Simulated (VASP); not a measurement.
# AgRh (P-6m2) in VASP: reference runs

How does AgRh come out in PBEsol? The cell is run as given and disturbed.

All numbers are computed with VASP 6.6.1; they aren't measurements. Logs are shortened: lines on timing, memory, paths and dates and some standing lists are left out, and cuts for length are marked.

### Step 1. Starting point

The structure is hexagonal, space group P-6m2 (No. 187). The conventional cell has a = 2.778 Å, b = 2.778 Å, c = 4.809 Å, α = 90.00°, β = 90.00°, γ = 120.00°. Ag (site symmetry -6m2) has 6 Ag at 2.78 Å and 6 Rh at 2.89 Å as nearest neighbours. Rh (site symmetry -6m2) is surrounded by 6 Rh at 2.78 Å and 6 Ag at 2.89 Å.

The cell comes from a database or a generator and needn't be the stable form of this composition.

### Step 2. Single point, PBEsol

File INCAR:

```
  ALGO = Normal
  EDIFF = 1E-7
  ENCUT = 520
  GGA = PS
  ISIF = 2
  ISMEAR = -1
  LASPH = True
  LCHARG = False
  LREAL = False
  LWAVE = False
  NBANDS = 20
  NELM = 60
  PREC = Accurate
  SIGMA = 0.05
```

File KPOINTS:

```
k-points
0
Gamma
  11 11 6
```

File POSCAR:

```
AgRh
1.0
    2.7775881998      0.0000000000      0.0000000000
   -1.3887940999      2.4054619423      0.0000000000
    0.0000000000      0.0000000000      4.8086020000
Ag Rh
1 1
Direct
    0.0000000000      0.0000000000      0.5000000000
    0.6666666667      0.3333333333      0.0000000000
```

Potentials or basis: VASP PAW PBE potentials, release 64 (Ag, Rh_pv).

Launch:

```sh
> cat potpaw_PBE.64/Ag/POTCAR potpaw_PBE.64/Rh_pv/POTCAR > POTCAR
> mpirun -np 1 vasp_std > vasp.out
```

OUTCAR:

```text
EDIFF = 1E-7
   ENCUT = 520
   GGA = PS
   ISIF = 2
   ISMEAR = -1
   LASPH = True
   LREAL = False
   NELM = 60
   PREC = Accurate

 ion  position               nearest neighbor table
   1  0.000  0.000  0.500-   2 2.89   2 2.89   2 2.89   2 2.89   2 2.89   2 2.89
   2  0.667  0.333  0.000-   1 2.89   1 2.89   1 2.89   1 2.89   1 2.89   1 2.89

  LATTYP: Found a hexagonal cell.
 ALAT       =     2.7775881998
 C/A-ratio  =     1.7312148721

  Lattice vectors:

 A1 = (   2.7775881998,   0.0000000000,   0.0000000000)
 A2 = (  -1.3887940999,   2.4054619423,   0.0000000000)
 A3 = (   0.0000000000,   0.0000000000,   4.8086020000)

Analysis of symmetry for initial positions (statically):
=====================================================================
 Subroutine PRICEL returns:
 Original cell was already a primitive cell.

 Routine SETGRP: Setting up the symmetry group for a
 hexagonal supercell.

 Subroutine GETGRP returns: Found 12 space group operations
 (whereof 12 operations were pure point group operations)
 out of a pool of 24 trial point group operations.

The static configuration has the point symmetry D_3h.

Analysis of symmetry for dynamics (positions and initial velocities):
=====================================================================
 Subroutine PRICEL returns:
 Original cell was already a primitive cell.

 Routine SETGRP: Setting up the symmetry group for a
 hexagonal supercell.

 Subroutine GETGRP returns: Found 12 space group operations
 (whereof 12 operations were pure point group operations)
 out of a pool of 24 trial point group operations.

The dynamic configuration has the point symmetry D_3h.

 Subroutine INISYM returns: Found 12 space group operations
 (whereof 12 operations are pure point group operations),
 and found     1 'primitive' translations

----------------------------------------------------------------------------------------

                                     Primitive cell

  volume of cell :      32.1281

  direct lattice vectors                    reciprocal lattice vectors
     2.777588200  0.000000000  0.000000000     0.360024571  0.207860283  0.000000000
    -1.388794100  2.405461942  0.000000000     0.000000000  0.415720566  0.000000000
     0.000000000  0.000000000  4.808602000     0.000000000  0.000000000  0.207960651

  length of vectors
     2.777588200  2.777588200  4.808602000     0.415720566  0.415720566  0.207960651

  position of ions in fractional coordinates (direct lattice)
     0.000000000  0.000000000  0.500000000
     0.666666667  0.333333333  0.000000000

  ion indices of the primitive-cell ions
   primitive index   ion index
                 1           1
                 2           2

----------------------------------------------------------------------------------------

 KPOINTS: k-points

Automatic generation of k-mesh.
 Grid dimensions read from file:
 generate k-points for:   11   11    6

 Generating k-lattice:

  Cartesian coordinates                     Fractional coordinates (reciprocal lattice)
     0.032729506  0.018896389  0.000000000     0.090909091  0.000000000  0.000000000
     0.000000000  0.037792779  0.000000000     0.000000000  0.090909091  0.000000000
     0.000000000  0.000000000  0.034660108     0.000000000  0.000000000  0.166666667

  Length of vectors
     0.037792779  0.037792779  0.034660108

  Shift w.r.t. Gamma in fractional coordinates (k-lattice)
     0.000000000  0.000000000  0.000000000

 Subroutine IBZKPT returns following result:
 ===========================================

 Found     64 irreducible k-points:

 Following reciprocal coordinates:
            Coordinates               Weight
  0.000000  0.000000  0.000000      1.000000
  0.090909  0.000000  0.000000      6.000000
  0.181818  0.000000  0.000000      6.000000
  0.272727  0.000000  0.000000      6.000000
  0.363636  0.000000  0.000000      6.000000
  0.454545  0.000000  0.000000      6.000000
[... 16 lines left out ...]
  0.090909  0.090909  0.166667     12.000000
  0.181818  0.090909  0.166667     24.000000
 [... further k-points ...]
   k-points           NKPTS =     64   k-points in BZ     NKDIM =     64   number of bands    NBANDS=     20
   number of dos      NEDOS =    301   number of ions     NIONS =      2
   total plane-waves  NPLWV =  20736
   dimension x,y,z NGX =    24 NGY =   24 NGZ =   36
   dimension x,y,z NGXF=    48 NGYF=   48 NGZF=   72
   ions per type =               1   1
   NGX,Y,Z   is equivalent  to a cutoff of  14.36, 14.36, 12.45 a.u.
   NGXF,Y,Z  is equivalent  to a cutoff of  28.73, 28.73, 24.89 a.u.
 SYSTEM =  unknown system
   PREC   = accura    normal or accurate (medium, high low for compatibility)
   ISTART =      0    job   : 0-new  1-cont  2-samecut
   ICHARG =      2    charge: 1-file 2-atom 10-const
   ISPIN  =      1    spin polarized calculation?
   LNONCOLLINEAR =      F non collinear calculations
   LSORBIT =      F    spin-orbit coupling
   LASPH  =      T    aspherical Exc in radial PAW
   ENCUT  =  520.0 eV  38.22 Ry    6.18 a.u.   5.16  5.16  8.94*2*pi/ulx,y,z
   NELM   =     60;   NELMIN=  2; NELMDL= -5     # of ELM steps
   EDIFF  = 0.1E-06   stopping-criterion for ELM
   LREAL  =      F    real-space projection
   EDIFFG = 0.1E-05   stopping-criterion for IOM
   NSW    =      0    number of steps for IOM
   IBRION =     -1    ionic relax: 0-MD 1-quasi-New 2-CG
   NFREE  =      0    steps in history (QN), initial steepest desc. (CG)
   ISIF   =      2    stress and relaxation
   ISYM   =      2    0-nonsym 1-usesym 2-fastsym
   POTIM  = 0.5000    time-step for ionic-motion
   TEBEG  =    0.0;   TEEND  =   0.0 temperature during run
   PSTRESS=    0.0 pullay stress
   NELECT =      26.0000    total number of electrons
   NUPDOWN=      -1.0000    fix difference up-down
   EMIN   =  10.00;   EMAX   =-10.00  energy-range for DOS
   EFERMI =   0.00;   METHOD = LEGACY
   ISMEAR =    -1;   SIGMA  =   0.05  broadening in eV -4-tet -1-fermi 0-gaus
   EFERMI_NEDOS =   21; number of points for ismear=-14 and -15
   IALGO  =     38    algorithm
   IMIX   =      4    mixing-type and parameters
     AMIX     =   0.40;   BMIX     =  1.00
     AMIX_MAG =   1.60;   BMIX_MAG =  1.00
  volume/ion in A,a.u.               =      16.06       108.41
  Fermi-wavevector in a.u.,A,eV,Ry     =   1.525589  2.882945 31.666497  2.327422
  Thomas-Fermi vector in A             =   2.633739
   LORBIT       =      0    0 simple, 1 ext, 2 COOP (PROOUT), +10 PAW based schemes
   GGA     = PS    functional components
   LHFCALC =     F    Hartree Fock is set to
   AEXX    =    0.0000 exact exchange contribution
   IVDW    =     0    specifies the selected vdW correction
   LEPSILON=     F    determine dielectric tensor
   LRPA    =     F    only Hartree local field effects (RPA)
 non-spin polarized calculation
  energy-cutoff  :      520.00
  volume of cell :       32.13
 maximum number of plane-waves:       874
 NGX is ok and might be reduce to    24
   NGX = 11   NGY = 11   NGZ = 17

 number of electron      25.9999997 magnetization

 Free energy of the ion-electron system (eV)
  ---------------------------------------------------
  ext. energy  EPLUGINS =         0.00000000
  ---------------------------------------------------
  free energy    TOTEN  =       -10.83171210 eV

  energy without entropy =      -10.80634755  energy(sigma->0) =      -10.81902983

 E-fermi :   8.6341     XC(G=0): -12.9889

 val. band max:        8.6111985340   @ k =   0.0909   0.0909   0.3333
 cond. band min:       8.6477894919   @ k =   0.2727   0.0000   0.0000
 fundamental gap:      0.0365909579
 Fermi energy:         8.6340878717

 k-point     1 :       0.0000    0.0000    0.0000
  band No.  band energies     occupation
      1     -36.9733      2.00000
      2     -36.9733      2.00000
      3     -36.9697      2.00000
      4       1.4235      2.00000
      5       2.9233      2.00000
      6       4.4273      2.00000
[... 12 lines left out ...]
     19      27.4133      0.00000
     20      29.8588      0.00000

 k-point     2 :       0.0909    0.0000    0.0000
  band No.  band energies     occupation
      1     -37.0057      2.00000
      2     -36.9811      2.00000
      3     -36.9654      2.00000
      4       1.6835      2.00000
      5       3.0782      2.00000
      6       4.3253      2.00000
[... 12 lines left out ...]
     19      26.9357      0.00000
     20      28.3024      0.00000

 k-point     3 :       0.1818    0.0000    0.0000
  band No.  band energies     occupation
      1     -37.0920      2.00000
      2     -37.0020      2.00000
      3     -36.9539      2.00000
      4       2.3813      2.00000
      5       3.4067      2.00000
      6       4.1980      2.00000
[... 12 lines left out ...]
     19      26.7870      0.00000
     20      26.8704      0.00000

 k-point     4 :       0.2727    0.0000    0.0000
  band No.  band energies     occupation
      1     -37.2038      2.00000
      2     -37.0293      2.00000
      3     -36.9388      2.00000
      4       2.9834      2.00000
      5       3.6389      2.00000
      6       4.1532      2.00000
[... 12 lines left out ...]
     19      24.8703      0.00000
     20      26.4365      0.00000

 k-point     5 :       0.3636    0.0000    0.0000
  band No.  band energies     occupation
      1     -37.3053      2.00000
      2     -37.0542      2.00000
      3     -36.9249      2.00000
      4       2.8797      2.00000
      5       3.6798      2.00000
      6       3.9265      2.00000
[... 12 lines left out ...]
     19      22.8564      0.00000
     20      23.4991      0.00000

 k-point     6 :       0.4545    0.0000    0.0000
  band No.  band energies     occupation
      1     -37.3651      2.00000
      2     -37.0690      2.00000
      3     -36.9166      2.00000
      4       2.7311      2.00000
      5       3.4296      2.00000
      6       3.9785      2.00000
[... 12 lines left out ...]
     19      21.2586      0.00000
     20      21.5334      0.00000

 k-point     7 :       0.0909    0.0909    0.0000
  band No.  band energies     occupation
      1     -37.0631      2.00000
      2     -36.9974      2.00000
      3     -36.9575      2.00000
      4       2.1729      2.00000
      5       3.3408      2.00000
      6       4.1481      2.00000
[... 12 lines left out ...]
     19      26.7947      0.00000
     20      27.9086      0.00000
[... 277 lines left out ...]
 k-point    20 :       0.2727    0.0000    0.1667
  band No.  band energies     occupation
      1     -37.2037      2.00000
      2     -37.0293      2.00000
      3     -36.9389      2.00000
      4       3.0200      2.00000
      5       3.6387      2.00000
      6       4.2050      2.00000
[... 12 lines left out ...]
     19      24.4137      0.00000
     20      26.0630      0.00000

 k-point    21 :       0.3636    0.0000    0.1667
  band No.  band energies     occupation
      1     -37.3052      2.00000
      2     -37.0542      2.00000
      3     -36.9249      2.00000
      4       2.8869      2.00000
      5       3.4906      2.00000
      6       4.1713      2.00000
[... 12 lines left out ...]
     19      22.8418      0.00000
     20      24.4088      0.00000

 k-point    22 :       0.4545    0.0000    0.1667
  band No.  band energies     occupation
      1     -37.3651      2.00000
      2     -37.0690      2.00000
      3     -36.9166      2.00000
      4       2.7366      2.00000
      5       3.2906      2.00000
      6       4.1886      2.00000
[... 12 lines left out ...]
     19      21.9277      0.00000
     20      22.2827      0.00000

 k-point    23 :       0.0909    0.0909    0.1667
  band No.  band energies     occupation
      1     -37.0631      2.00000
      2     -36.9975      2.00000
      3     -36.9578      2.00000
      4       2.3457      2.00000
      5       3.3928      2.00000
      6       4.1490      2.00000
[... 12 lines left out ...]
     19      26.1870      0.00000
     20      27.0143      0.00000

 k-point    24 :       0.1818    0.0909    0.1667
  band No.  band energies     occupation
      1     -37.1572      2.00000
      2     -37.0264      2.00000
      3     -36.9444      2.00000
      4       3.0617      2.00000
      5       3.6700      2.00000
      6       4.0877      2.00000
[... 12 lines left out ...]
     19      25.3226      0.00000
     20      26.4953      0.00000

 [... further k-points ...]

------------------------ aborting loop because EDIFF is reached ----------------------------------------

  FORCE on cell =-STRESS in cart. coord.  units (eV):
  Direction    XX          YY          ZZ          XY          YZ          ZX
  --------------------------------------------------------------------------------------
  -------------------------------------------------------------------------------------
  Total       -2.1471880     -2.1471880     -2.1716072      0.0000000     -0.0000000      0.0000000
  in kB     -107.0768227   -107.0768227   -108.2945675      0.0000000     -0.0000000      0.0000000
  external PRESSURE =    -107.4827376 kB  Pullay stress =       0.0000000 kB

 VOLUME and BASIS-vectors are now :
 -----------------------------------------------------------------------------
  energy-cutoff  :      520.00
  volume of cell :       32.13
      direct lattice vectors                 reciprocal lattice vectors
     2.777588200  0.000000000  0.000000000     0.360024571  0.207860283  0.000000000
    -1.388794100  2.405461942  0.000000000     0.000000000  0.415720566  0.000000000
     0.000000000  0.000000000  4.808602000     0.000000000  0.000000000  0.207960651

 POSITION                                       TOTAL-FORCE (eV/Angst)
 -----------------------------------------------------------------------------------
      0.00000      0.00000      2.40430         0.000000      0.000000      0.000000
      1.38879      0.80182      0.00000         0.000000     -0.000000      0.000000
 -----------------------------------------------------------------------------------
    total drift:                               -0.000000      0.000000      0.000000

  FREE ENERGIE OF THE ION-ELECTRON SYSTEM (eV)
  ---------------------------------------------------
  free  energy   TOTEN  =       -10.8317120997 eV

  energy  without entropy=      -10.8063475508  energy(sigma->0) =      -10.81902983
```

Run time: 18 s. Hardware: 1 thread of Intel Xeon Platinum 8488C (Sapphire Rapids), shared host; peak memory 0.18 GiB.

Results:

* Free energy: -10.8317 eV
* Pressure: -10.7 GPa
* Band gap on the k mesh: none (metal or under the smearing width)

Caveat: the PAW data sets were made with another functional, which shifts forces and pressure a little.

### Step 3. Single point, PBEsol (atoms moved at random, drawn with an rms of 0.05 Å)

INCAR is that of step 2.

KPOINTS is that of step 2.

File POSCAR:

```
AgRh
1.0
    2.7775881998      0.0000000000      0.0000000000
   -1.3887940999      2.4054619423      0.0000000000
    0.0000000000      0.0000000000      4.8086020000
Ag Rh
1 1
Direct
   -0.0272880000     -0.0047970000      0.5034490000
    0.6713290000      0.3145220000     -0.0088590000
```

Potentials or basis: VASP PAW PBE potentials, release 64 (Ag, Rh_pv).

Launch:

```sh
> cat potpaw_PBE.64/Ag/POTCAR potpaw_PBE.64/Rh_pv/POTCAR > POTCAR
> mpirun -np 1 vasp_std > vasp.out
```

OUTCAR:

```text
EDIFF = 1E-7
   ENCUT = 520
   GGA = PS
   ISIF = 2
   ISMEAR = -1
   LASPH = True
   LREAL = False
   NELM = 60
   PREC = Accurate

 ion  position               nearest neighbor table
   1  0.973  0.995  0.503-   2 2.78   2 2.86   2 2.88   2 2.89   2 2.96   2 2.98
   2  0.671  0.315  0.991-   1 2.78   1 2.86   1 2.88   1 2.89   1 2.96   1 2.98

  LATTYP: Found a hexagonal cell.
 ALAT       =     2.7775881998
 C/A-ratio  =     1.7312148721

  Lattice vectors:

[... 737 lines left out ...]

 [... further k-points ...]

------------------------ aborting loop because EDIFF is reached ----------------------------------------

  FORCE on cell =-STRESS in cart. coord.  units (eV):
  Direction    XX          YY          ZZ          XY          YZ          ZX
  --------------------------------------------------------------------------------------
  -------------------------------------------------------------------------------------
  Total       -2.0724775     -2.1416825     -2.0127365     -0.1034115      0.0260605     -0.0632264
  in kB     -103.3511275   -106.8022723   -100.3719415     -5.1569664      1.2995948     -3.1529997
  external PRESSURE =    -103.5084471 kB  Pullay stress =       0.0000000 kB

 VOLUME and BASIS-vectors are now :
 -----------------------------------------------------------------------------
  energy-cutoff  :      520.00
  volume of cell :       32.13
      direct lattice vectors                 reciprocal lattice vectors
     2.777588200  0.000000000  0.000000000     0.360024571  0.207860283  0.000000000
    -1.388794100  2.405461942  0.000000000     0.000000000  0.415720566  0.000000000
     0.000000000  0.000000000  4.808602000     0.000000000  0.000000000  0.207960651

 POSITION                                       TOTAL-FORCE (eV/Angst)
 -----------------------------------------------------------------------------------
      1.31966      2.39392      2.42089         0.103562     -0.044059     -0.368716
      1.42787      0.75657      4.76600        -0.103562      0.044059      0.368716
 -----------------------------------------------------------------------------------
    total drift:                               -0.000067      0.000016      0.000208

  FREE ENERGIE OF THE ION-ELECTRON SYSTEM (eV)
  ---------------------------------------------------
  free  energy   TOTEN  =       -10.8148898208 eV

  energy  without entropy=      -10.7894633760  energy(sigma->0) =      -10.80217660
```

stdout:

```text
POSCAR found type information on POSCAR AgRh
 POSCAR found :  2 types and       2 ions
 scaLAPACK will be used
 -----------------------------------------------------------------------------
|                                                                             |
|                                                                             |
|     You enforced a specific xc type in the INCAR file but a different       |
|     I HOPE YOU KNOW WHAT YOU ARE DOING!                                     |
|                                                                             |
 -----------------------------------------------------------------------------

 LDA part: xc-table for (Slater+PW92), standard interpolation
 POSCAR, INCAR and KPOINTS ok, starting setup
 FFT: planning ... GRIDC
 FFT: planning ... GRID_SOFT
 FFT: planning ... GRID
 WAVECAR not read
 entering main loop
```

It took 89 s on 1 thread of Intel Xeon Platinum 8488C (Sapphire Rapids), shared host; peak memory 0.34 GiB.

What came out:

| Quantity | Value |
| --- | --- |
| Free energy | -10.8149 eV |
| Pressure | -10.4 GPa |
| Largest force | 0.386 eV/Å |
| Band gap on the k mesh | none (metal or under the smearing width) |

Forces in eV/Å, atoms in the order of the input:
```
Ag   0.104 -0.044 -0.369
Rh  -0.104  0.044  0.369
```

Levels at points of the mesh, in eV from the Fermi level:
| k point | band 11 | band 12 | band 13 | band 14 | band 15 | band 16 |
| --- | --- | --- | --- | --- | --- | --- |
| (0.00, 0.00, 0.00) | -1.79 | -1.76 | 0.10 | 0.14 | 0.19 | 5.30 |
| (0.00, 0.00, 0.50) | -2.45 | -1.62 | -1.56 | 0.07 | 0.13 | 11.36 |

Caveat: the PAW data sets were made with another functional, which shifts forces and pressure a little.
